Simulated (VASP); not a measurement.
# In3Cu (Pm-3m) in VASP: notebook

The runs below take In3Cu through single point, with PBEsol+D3(BJ).

Program: VASP 6.6.1. These are calculated values, not measurements. Logs are shortened: lines on timing, memory, paths and dates and some standing lists are left out, and cuts for length are marked.

## (1) The cell of the first run

It takes space group Pm-3m (No. 221, cubic). Conventional cell: a = 4.332 Å, b = 4.332 Å, c = 4.332 Å, α = 90.00°, β = 90.00°, γ = 90.00°. Within 4.0 Å of In (site symmetry 4/mmm) lie 8 In at 3.06 Å and 4 Cu at 3.06 Å. Cu (site symmetry m-3m) has 12 In at 3.06 Å within 4.0 Å.

## (2) Single point, PBEsol+D3(BJ)

INCAR

```
SYSTEM = In3Cu
PREC = Accurate ; ENCUT = 520
EDIFF = 1E-6 ; ISMEAR = -1
SIGMA = 0.1 ; LREAL = .FALSE.
LASPH = .TRUE. ; NELM = 80
ALGO = Normal ; ISIF = 2
LWAVE = .FALSE. ; LCHARG = .FALSE.
GGA = PS ; IVDW = 12
NBANDS = 33
```

KPOINTS

```
Automatic mesh
0
G
  5 5 5
  0 0 0
```

POSCAR

```
In3Cu
1.0
    4.3321088014      0.0000000000      0.0000000000
    0.0000000000      4.3321088014      0.0000000000
    0.0000000000      0.0000000000      4.3321088014
In Cu
3 1
Direct
    0.0000000000      0.5000000000      0.5000000000
    0.5000000000      0.0000000000      0.5000000000
    0.5000000000      0.5000000000      0.0000000000
    0.0000000000      0.0000000000      0.0000000000
```

Potentials or basis: VASP PAW PBE potentials, release 64 (In_d, Cu).

On the command line:

```bash
> cat potpaw_PBE.64/In_d/POTCAR potpaw_PBE.64/Cu/POTCAR > POTCAR
> mpirun -np 1 vasp_std > vasp.out
```

OUTCAR:

```text
SYSTEM = In3Cu
   PREC = Accurate
   ENCUT = 520
   EDIFF = 1E-6
   ISMEAR = -1
   LREAL = .FALSE.
   LASPH = .TRUE.
   NELM = 80
   ISIF = 2
   GGA = PS
   IVDW = 12
 IVDW          = 12

 ion  position               nearest neighbor table
   1  0.000  0.500  0.500-   2 3.06   3 3.06   4 3.06   3 3.06   4 3.06   2 3.06   4 3.06   4 3.06
                             2 3.06   3 3.06   3 3.06   2 3.06
   2  0.500  0.000  0.500-   1 3.06   3 3.06   4 3.06   3 3.06   4 3.06   1 3.06   3 3.06   3 3.06
                             1 3.06   4 3.06   4 3.06   1 3.06
   3  0.500  0.500  0.000-   1 3.06   2 3.06   4 3.06   1 3.06   2 3.06   2 3.06   4 3.06   2 3.06
                             1 3.06   4 3.06   1 3.06   4 3.06
   4  0.000  0.000  0.000-   1 3.06   2 3.06   3 3.06   1 3.06   2 3.06   1 3.06   3 3.06   1 3.06
                             2 3.06   3 3.06   2 3.06   3 3.06

  LATTYP: Found a simple cubic cell.
 ALAT       =     4.3321088014

  Lattice vectors:

 A1 = (   4.3321088014,   0.0000000000,   0.0000000000)
 A2 = (   0.0000000000,   4.3321088014,   0.0000000000)
 A3 = (   0.0000000000,   0.0000000000,   4.3321088014)

Analysis of symmetry for initial positions (statically):
=====================================================================
 Subroutine PRICEL returns:
 Original cell was already a primitive cell.

 Routine SETGRP: Setting up the symmetry group for a
 simple cubic supercell.

 Subroutine GETGRP returns: Found 48 space group operations
[... 9 lines left out ...]

 Routine SETGRP: Setting up the symmetry group for a
 simple cubic supercell.

 Subroutine GETGRP returns: Found 48 space group operations
[... 11 lines left out ...]
                                     Primitive cell

  volume of cell :      81.3014

  direct lattice vectors                    reciprocal lattice vectors
     4.332108801  0.000000000  0.000000000     0.230834461  0.000000000  0.000000000
     0.000000000  4.332108801  0.000000000     0.000000000  0.230834461  0.000000000
     0.000000000  0.000000000  4.332108801     0.000000000  0.000000000  0.230834461

  length of vectors
     4.332108801  4.332108801  4.332108801     0.230834461  0.230834461  0.230834461

  position of ions in fractional coordinates (direct lattice)
     0.000000000  0.500000000  0.500000000
     0.500000000  0.000000000  0.500000000
     0.500000000  0.500000000  0.000000000
     0.000000000  0.000000000  0.000000000

  ion indices of the primitive-cell ions
   primitive index   ion index
                 1           1
                 2           2
                 3           3
                 4           4

----------------------------------------------------------------------------------------

 KPOINTS: Automatic mesh

Automatic generation of k-mesh.
 Grid dimensions read from file:
 generate k-points for:    5    5    5

 Generating k-lattice:

  Cartesian coordinates                     Fractional coordinates (reciprocal lattice)
     0.046166892  0.000000000  0.000000000     0.200000000  0.000000000  0.000000000
     0.000000000  0.046166892  0.000000000     0.000000000  0.200000000  0.000000000
     0.000000000  0.000000000  0.046166892     0.000000000  0.000000000  0.200000000

  Length of vectors
     0.046166892  0.046166892  0.046166892

  Shift w.r.t. Gamma in fractional coordinates (k-lattice)
     0.000000000  0.000000000  0.000000000

 Subroutine IBZKPT returns following result:
 ===========================================

 Found     10 irreducible k-points:

 Following reciprocal coordinates:
            Coordinates               Weight
  0.000000  0.000000  0.000000      1.000000
  0.200000  0.000000  0.000000      6.000000
  0.400000  0.000000  0.000000      6.000000
  0.200000  0.200000  0.000000     12.000000
  0.400000  0.200000  0.000000     24.000000
  0.400000  0.400000  0.000000     12.000000
  0.200000  0.200000  0.200000      8.000000
  0.400000  0.200000  0.200000     24.000000
  0.400000  0.400000  0.200000     24.000000
  0.400000  0.400000  0.400000      8.000000
   k-points           NKPTS =     10   k-points in BZ     NKDIM =     10   number of bands    NBANDS=     33
   number of dos      NEDOS =    301   number of ions     NIONS =      4
   total plane-waves  NPLWV =  32768
   dimension x,y,z NGX =    32 NGY =   32 NGZ =   32
   dimension x,y,z NGXF=    64 NGYF=   64 NGZF=   64
   ions per type =               3   1
   NGX,Y,Z   is equivalent  to a cutoff of  12.28, 12.28, 12.28 a.u.
   NGXF,Y,Z  is equivalent  to a cutoff of  24.56, 24.56, 24.56 a.u.
 SYSTEM =  In3Cu
   PREC   = accura    normal or accurate (medium, high low for compatibility)
   ISTART =      0    job   : 0-new  1-cont  2-samecut
   ICHARG =      2    charge: 1-file 2-atom 10-const
   ISPIN  =      1    spin polarized calculation?
   LNONCOLLINEAR =      F non collinear calculations
   LSORBIT =      F    spin-orbit coupling
   LASPH  =      T    aspherical Exc in radial PAW
   ENCUT  =  520.0 eV  38.22 Ry    6.18 a.u.   8.05  8.05  8.05*2*pi/ulx,y,z
   NELM   =     80;   NELMIN=  2; NELMDL= -5     # of ELM steps
   EDIFF  = 0.1E-05   stopping-criterion for ELM
   LREAL  =      F    real-space projection
   EDIFFG = 0.1E-04   stopping-criterion for IOM
   NSW    =      0    number of steps for IOM
   IBRION =     -1    ionic relax: 0-MD 1-quasi-New 2-CG
   NFREE  =      0    steps in history (QN), initial steepest desc. (CG)
   ISIF   =      2    stress and relaxation
   ISYM   =      2    0-nonsym 1-usesym 2-fastsym
   POTIM  = 0.5000    time-step for ionic-motion
   TEBEG  =    0.0;   TEEND  =   0.0 temperature during run
   PSTRESS=    0.0 pullay stress
   NELECT =      50.0000    total number of electrons
   NUPDOWN=      -1.0000    fix difference up-down
   EMIN   =  10.00;   EMAX   =-10.00  energy-range for DOS
   EFERMI =   0.00;   METHOD = LEGACY
   ISMEAR =    -1;   SIGMA  =   0.10  broadening in eV -4-tet -1-fermi 0-gaus
   EFERMI_NEDOS =   21; number of points for ismear=-14 and -15
   IALGO  =     38    algorithm
   IMIX   =      4    mixing-type and parameters
     AMIX     =   0.40;   BMIX     =  1.00
     AMIX_MAG =   1.60;   BMIX_MAG =  1.00
  volume/ion in A,a.u.               =      20.33       137.16
  Fermi-wavevector in a.u.,A,eV,Ry     =   1.392191  2.630859 26.370753  1.938196
  Thomas-Fermi vector in A             =   2.515957
   LORBIT       =      0    0 simple, 1 ext, 2 COOP (PROOUT), +10 PAW based schemes
   GGA     = PS    functional components
   LHFCALC =     F    Hartree Fock is set to
   AEXX    =    0.0000 exact exchange contribution
   IVDW    =    12    specifies the selected vdW correction
   LEPSILON=     F    determine dielectric tensor
   LRPA    =     F    only Hartree local field effects (RPA)
 non-spin polarized calculation
  energy-cutoff  :      520.00
  volume of cell :       81.30
 maximum number of plane-waves:      2221
   NGX = 17   NGY = 17   NGZ = 17

 number of electron      49.9999951 magnetization

 Free energy of the ion-electron system (eV)
  ---------------------------------------------------
  ext. energy  EPLUGINS =         0.00000000
  ---------------------------------------------------
  free energy    TOTEN  =       -12.49608264 eV

  energy without entropy =      -12.43925461  energy(sigma->0) =      -12.46766862

 E-fermi :   8.7255     XC(G=0): -11.2954

 val. band max:        8.6602360855   @ k =   0.2000   0.2000   0.0000
 cond. band min:       8.8416976757   @ k =   0.4000   0.4000   0.4000
 fundamental gap:      0.1814615902
 Fermi energy:         8.7254662199

 k-point     1 :       0.0000    0.0000    0.0000
  band No.  band energies     occupation
      1      -6.4871      2.00000
      2      -6.4424      2.00000
      3      -6.4424      2.00000
      4      -6.4424      2.00000
      5      -6.1569      2.00000
      6      -6.1569      2.00000
[... 25 lines left out ...]
     32      14.5410      0.00000
     33      14.5410      0.00000

 k-point     2 :       0.2000    0.0000    0.0000
  band No.  band energies     occupation
      1      -6.4276      2.00000
      2      -6.4210      2.00000
      3      -6.3670      2.00000
      4      -6.3670      2.00000
      5      -6.1428      2.00000
      6      -6.1009      2.00000
[... 25 lines left out ...]
     32      14.7769      0.00000
     33      14.7769      0.00000

 k-point     3 :       0.4000    0.0000    0.0000
  band No.  band energies     occupation
      1      -6.4017      2.00000
      2      -6.2810      2.00000
      3      -6.1635      2.00000
      4      -6.1635      2.00000
      5      -6.1099      2.00000
      6      -5.9760      2.00000
[... 25 lines left out ...]
     32      16.0299      0.00000
     33      16.0299      0.00000

 k-point     4 :       0.2000    0.2000    0.0000
  band No.  band energies     occupation
      1      -6.3796      2.00000
      2      -6.3789      2.00000
      3      -6.3275      2.00000
      4      -6.3009      2.00000
      5      -6.1102      2.00000
      6      -6.0602      2.00000
[... 25 lines left out ...]
     32      13.5590      0.00000
     33      15.2122      0.00000

 k-point     5 :       0.4000    0.2000    0.0000
  band No.  band energies     occupation
      1      -6.3386      2.00000
      2      -6.2606      2.00000
      3      -6.1560      2.00000
      4      -6.1450      2.00000
      5      -6.0895      2.00000
      6      -5.9638      2.00000
[... 25 lines left out ...]
     32      14.4757      0.00000
     33      16.0296      0.00000

 k-point     6 :       0.4000    0.4000    0.0000
  band No.  band energies     occupation
      1      -6.2327      2.00000
      2      -6.2057      2.00000
      3      -6.1595      2.00000
      4      -6.0661      2.00000
      5      -6.0508      2.00000
      6      -6.0292      2.00000
[... 25 lines left out ...]
     32      14.0636      0.00000
     33      16.8036      0.00000

 k-point     7 :       0.2000    0.2000    0.2000
  band No.  band energies     occupation
      1      -6.3914      2.00000
      2      -6.2942      2.00000
      3      -6.2942      2.00000
      4      -6.2580      2.00000
      5      -6.0476      2.00000
      6      -6.0476      2.00000
[... 25 lines left out ...]
     32      15.5909      0.00000
     33      15.7259      0.00000

 k-point     8 :       0.4000    0.2000    0.2000
  band No.  band energies     occupation
      1      -6.3331      2.00000
      2      -6.2262      2.00000
      3      -6.1772      2.00000
      4      -6.1262      2.00000
      5      -6.0720      2.00000
      6      -6.0189      2.00000
[... 25 lines left out ...]
     32      14.8233      0.00000
     33      16.4196      0.00000

 k-point     9 :       0.4000    0.4000    0.2000
  band No.  band energies     occupation
      1      -6.2804      2.00000
      2      -6.2017      2.00000
      3      -6.1796      2.00000
      4      -6.1339      2.00000
      5      -6.1179      2.00000
      6      -6.0415      2.00000
[... 25 lines left out ...]
     32      17.0666      0.00000
     33      17.3216      0.00000

 k-point    10 :       0.4000    0.4000    0.4000
  band No.  band energies     occupation
      1      -6.3024      2.00000
      2      -6.2424      2.00000
      3      -6.2424      2.00000
      4      -6.1996      2.00000
      5      -6.1344      2.00000
      6      -6.1344      2.00000
[... 25 lines left out ...]
     32      18.7918      0.00000
     33      18.8896      0.00000

------------------------ aborting loop because EDIFF is reached ----------------------------------------

 Edisp (eV)   -1.68119

 E8    (eV) :    -1.1935

  FORCE on cell =-STRESS in cart. coord.  units (eV):
  Direction    XX          YY          ZZ          XY          YZ          ZX
  --------------------------------------------------------------------------------------
  -------------------------------------------------------------------------------------
  Total      -0.27077    -0.27077    -0.27077    -0.00000    -0.00000     0.00000
  in kB      -5.33588    -5.33588    -5.33588    -0.00000    -0.00000     0.00000
  external pressure =       -5.34 kB  Pullay stress =        0.00 kB

 VOLUME and BASIS-vectors are now :
 -----------------------------------------------------------------------------
  energy-cutoff  :      520.00
  volume of cell :       81.30
      direct lattice vectors                 reciprocal lattice vectors
     4.332108801  0.000000000  0.000000000     0.230834461  0.000000000  0.000000000
     0.000000000  4.332108801  0.000000000     0.000000000  0.230834461  0.000000000
     0.000000000  0.000000000  4.332108801     0.000000000  0.000000000  0.230834461

 POSITION                                       TOTAL-FORCE (eV/Angst)
 -----------------------------------------------------------------------------------
      0.00000      2.16605      2.16605         0.000000      0.000000      0.000000
      2.16605      0.00000      2.16605         0.000000      0.000000      0.000000
      2.16605      2.16605      0.00000         0.000000      0.000000      0.000000
      0.00000      0.00000      0.00000         0.000000      0.000000      0.000000
 -----------------------------------------------------------------------------------
    total drift:                                0.000000     -0.000000     -0.000000

  FREE ENERGIE OF THE ION-ELECTRON SYSTEM (eV)
  ---------------------------------------------------
  free  energy   TOTEN  =       -14.1772738466 eV

  energy  without entropy=      -14.1204458210  energy(sigma->0) =      -14.14885983
```

Run time: 16 s. Hardware: 1 thread of AMD EPYC 9R45 (Zen 5), shared host; peak memory 0.16 GiB.

Results:

* Free energy: -14.1773 eV
* Pressure: -0.5 GPa
* Band gap on the k mesh: zero (band 25 reaches 10.09 eV, above the bottom of band 26 at 7.03 eV)
* Dispersion energy per atom: -0.420 eV

Caveat: three body term missing; the PAW data sets were made with another functional, which shifts forces and pressure a little; spin-orbit coupling is left out, which moves the levels of the heavy elements; pairwise dispersion overbinds metals, which lowers pressure and volume.

## (3) Single point, PBEsol+D3(BJ)

This run uses another cell than the first one, of 22.52 Å³/atom, 1.108 times its volume.

INCAR

```
SYSTEM = In3Cu
PREC = Accurate
ENCUT = 520
EDIFF = 1E-6
ISMEAR = -1
SIGMA = 0.1
LREAL = .False.
LASPH = .True.
NELM = 80
ALGO = Normal
ISIF = 2
LWAVE = .False.
LCHARG = .True.
GGA = PS
IVDW = 12
LELF = .True.
LVHAR = .True.
NBANDS = 33
```

KPOINTS

```
Automatic mesh
0
Gamma
  5 5 5
  0 0 0
```

POSCAR

```
In3Cu
1.0
    4.4827670000      0.0000000000      0.0000000000
    0.0000000000      4.4827670000      0.0000000000
    0.0000000000      0.0000000000      4.4827670000
In Cu
3 1
Direct
    0.0000000000      0.5000000000      0.5000000000
    0.5000000000      0.0000000000      0.5000000000
    0.5000000000      0.5000000000      0.0000000000
    0.0000000000      0.0000000000      0.0000000000
```

Potentials or basis: VASP PAW PBE potentials, release 64 (In_d, Cu).

On the command line:

```bash
> cat potpaw_PBE.64/In_d/POTCAR potpaw_PBE.64/Cu/POTCAR > POTCAR
> mpirun -np 1 vasp_std > vasp.out
```

OUTCAR:

```text
SYSTEM = In3Cu
   PREC = Accurate
   ENCUT = 520
   EDIFF = 1E-6
   ISMEAR = -1
   LREAL = .False.
   LASPH = .True.
   NELM = 80
   ISIF = 2
   GGA = PS
   IVDW = 12
 IVDW          = 12

 ion  position               nearest neighbor table
   1  0.000  0.500  0.500-   2 3.17   3 3.17   4 3.17   3 3.17   4 3.17   2 3.17   4 3.17   4 3.17
                             2 3.17   3 3.17   3 3.17   2 3.17
   2  0.500  0.000  0.500-   1 3.17   3 3.17   4 3.17   3 3.17   4 3.17   1 3.17   3 3.17   3 3.17
[... 552 lines left out ...]
  Direction    XX          YY          ZZ          XY          YZ          ZX
  --------------------------------------------------------------------------------------
  -------------------------------------------------------------------------------------
  Total      -3.13770    -3.13770    -3.13770     0.00000    -0.00000     0.00000
  in kB     -55.80637   -55.80637   -55.80637     0.00000    -0.00000     0.00000
  external pressure =      -55.81 kB  Pullay stress =        0.00 kB

 VOLUME and BASIS-vectors are now :
 -----------------------------------------------------------------------------
  energy-cutoff  :      520.00
  volume of cell :       90.08
      direct lattice vectors                 reciprocal lattice vectors
     4.482767000  0.000000000  0.000000000     0.223076506  0.000000000  0.000000000
     0.000000000  4.482767000  0.000000000     0.000000000  0.223076506  0.000000000
     0.000000000  0.000000000  4.482767000     0.000000000  0.000000000  0.223076506

 POSITION                                       TOTAL-FORCE (eV/Angst)
 -----------------------------------------------------------------------------------
      0.00000      2.24138      2.24138         0.000000      0.000000      0.000000
      2.24138      0.00000      2.24138         0.000000      0.000000      0.000000
      2.24138      2.24138      0.00000         0.000000      0.000000      0.000000
      0.00000      0.00000      0.00000         0.000000      0.000000      0.000000
 -----------------------------------------------------------------------------------
    total drift:                                0.000000      0.000000      0.000000

  FREE ENERGIE OF THE ION-ELECTRON SYSTEM (eV)
  ---------------------------------------------------
  free  energy   TOTEN  =       -14.0048373597 eV

  energy  without entropy=      -13.9566873431  energy(sigma->0) =      -13.98076235
```

stdout:

```text
POSCAR found type information on POSCAR InCu
 POSCAR found :  2 types and       4 ions
 scaLAPACK will be used
 -----------------------------------------------------------------------------
|                                                                             |
|                                                                             |
|     You enforced a specific xc type in the INCAR file but a different       |
|     I HOPE YOU KNOW WHAT YOU ARE DOING!                                     |
|                                                                             |
 -----------------------------------------------------------------------------

 LDA part: xc-table for (Slater+PW92), standard interpolation
 POSCAR, INCAR and KPOINTS ok, starting setup
 FFT: planning ... GRIDC
 FFT: planning ... GRID_SOFT
 FFT: planning ... GRID
 WAVECAR not read
 entering main loop
```

It took 25 s on 1 thread of AMD EPYC 9R45 (Zen 5), shared host; peak memory 0.19 GiB.

What came out:

```yaml
Free_energy: -14.0048 eV
Pressure: -5.6 GPa
Band_gap_on_the_k_mesh: zero (band 25 reaches 8.70 eV, above the bottom of band 26 at 5.84 eV)
Dispersion_energy_per_atom: -0.378 eV
```

Levels at points of the mesh, in eV from the Fermi level:
```
           k point  band 22  band 23  band 24  band 25  band 26  band 27  band 28  band 29
(0.00, 0.00, 0.00)    -1.86    -1.86    -1.86    -0.77    -0.77     0.51     5.03     5.03
```

Caveat: three body term missing; the PAW data sets were made with another functional, which shifts forces and pressure a little; spin-orbit coupling is left out, which moves the levels of the heavy elements; pairwise dispersion overbinds metals, which lowers pressure and volume.
